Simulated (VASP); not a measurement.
# YSi: relaxation of cell and atoms with PBEsol

The system is YSi.

```
Y Si
1.0
     2.11802   -5.22933    0.00000
     2.11802    5.22933    0.00000
     0.00000    0.00000    3.80457
Y Si
2 2
Direct
  0.14061 0.85939 0.25000
  0.85939 0.14061 0.75000
  0.42380 0.57620 0.25000
  0.57620 0.42380 0.75000
```

The cell is a database's computed one.

* Program: VASP 6.6.1
* Task: relaxation of cell and atoms
* Functional: PBEsol
* Potentials or basis: VASP PAW PBE potentials, release 64 (Y_sv, Si)
* Cutoff: 600 eV
* k mesh: 10 × 10 × 10
* Occupations: methfessel-paxton, width 0.1 eV
* Spin: no spin polarisation
* Further INCAR settings: ALGO = Normal; EDIFF = 1e-07; IBRION = 2; EDIFFG = -0.005; NSW = 90; ISIF = 3

```
Relaxed volume                         : 21.06 Å³/atom
Relaxed cell                           : a = 5.641 Å, b = 5.641 Å, c = 3.804 Å, α = 90.00°, β = 90.00°, γ = 135.90°
Space group after relaxing (to 0.05 Å) : Cmcm (No. 63)
Energy gained by relaxing              : 0.0 meV/atom
Ionic steps                            : 3
Pressure after relaxing                : 0.0 GPa
Largest force after relaxing           : 0.004 eV/Å
Band gap on the k mesh                 : none (metal or under the smearing width)
```

Forces in eV/Å, atoms in the order of the input:
```
Y    0.000  0.004  0.000
Y    0.000 -0.004  0.000
Si   0.000  0.003  0.000
Si   0.000 -0.003  0.000
```

Final structure:
```
Y Si
1.0
     2.11777   -5.22805    0.00000
     2.11777    5.22805    0.00000
     0.00000    0.00000    3.80368
Y Si
2 2
Direct
  0.14059 0.85941 0.25000
  0.85941 0.14059 0.75000
  0.42379 0.57621 0.25000
  0.57621 0.42379 0.75000
```

Levels at points of the mesh, in eV from the Fermi level:
```tsv
k point	band 12	band 13	band 14	band 15	band 16	band 17	band 18	band 19
(0.00, 0.00, 0.00)	-2.31	-1.60	-1.31	0.24	0.82	1.80	2.64	2.65
(0.50, 0.00, 0.00)	-2.85	-2.32	-1.72	0.41	0.86	1.38	2.33	2.57
(0.50, 0.50, 0.00)	-2.00	-1.82	-1.11	-0.68	1.47	1.80	2.11	2.34
(0.00, 0.00, 0.50)	-2.97	-2.11	-2.11	-0.97	-0.97	3.10	3.10	3.67
(0.50, 0.00, 0.50)	-3.12	-2.20	-2.20	-0.38	-0.38	3.20	3.20	3.69
(0.50, 0.50, 0.50)	-3.86	-1.64	-1.64	-0.05	-0.05	1.60	1.60	2.11
```

Run time: 4 min on 4 MPI ranks on Intel(R) Xeon(R) Platinum 8559C (Emerald Rapids), on a shared host, peak memory 0.56 GiB a rank.

Caveat: the PAW data sets were made with another functional, which shifts forces and pressure a little.
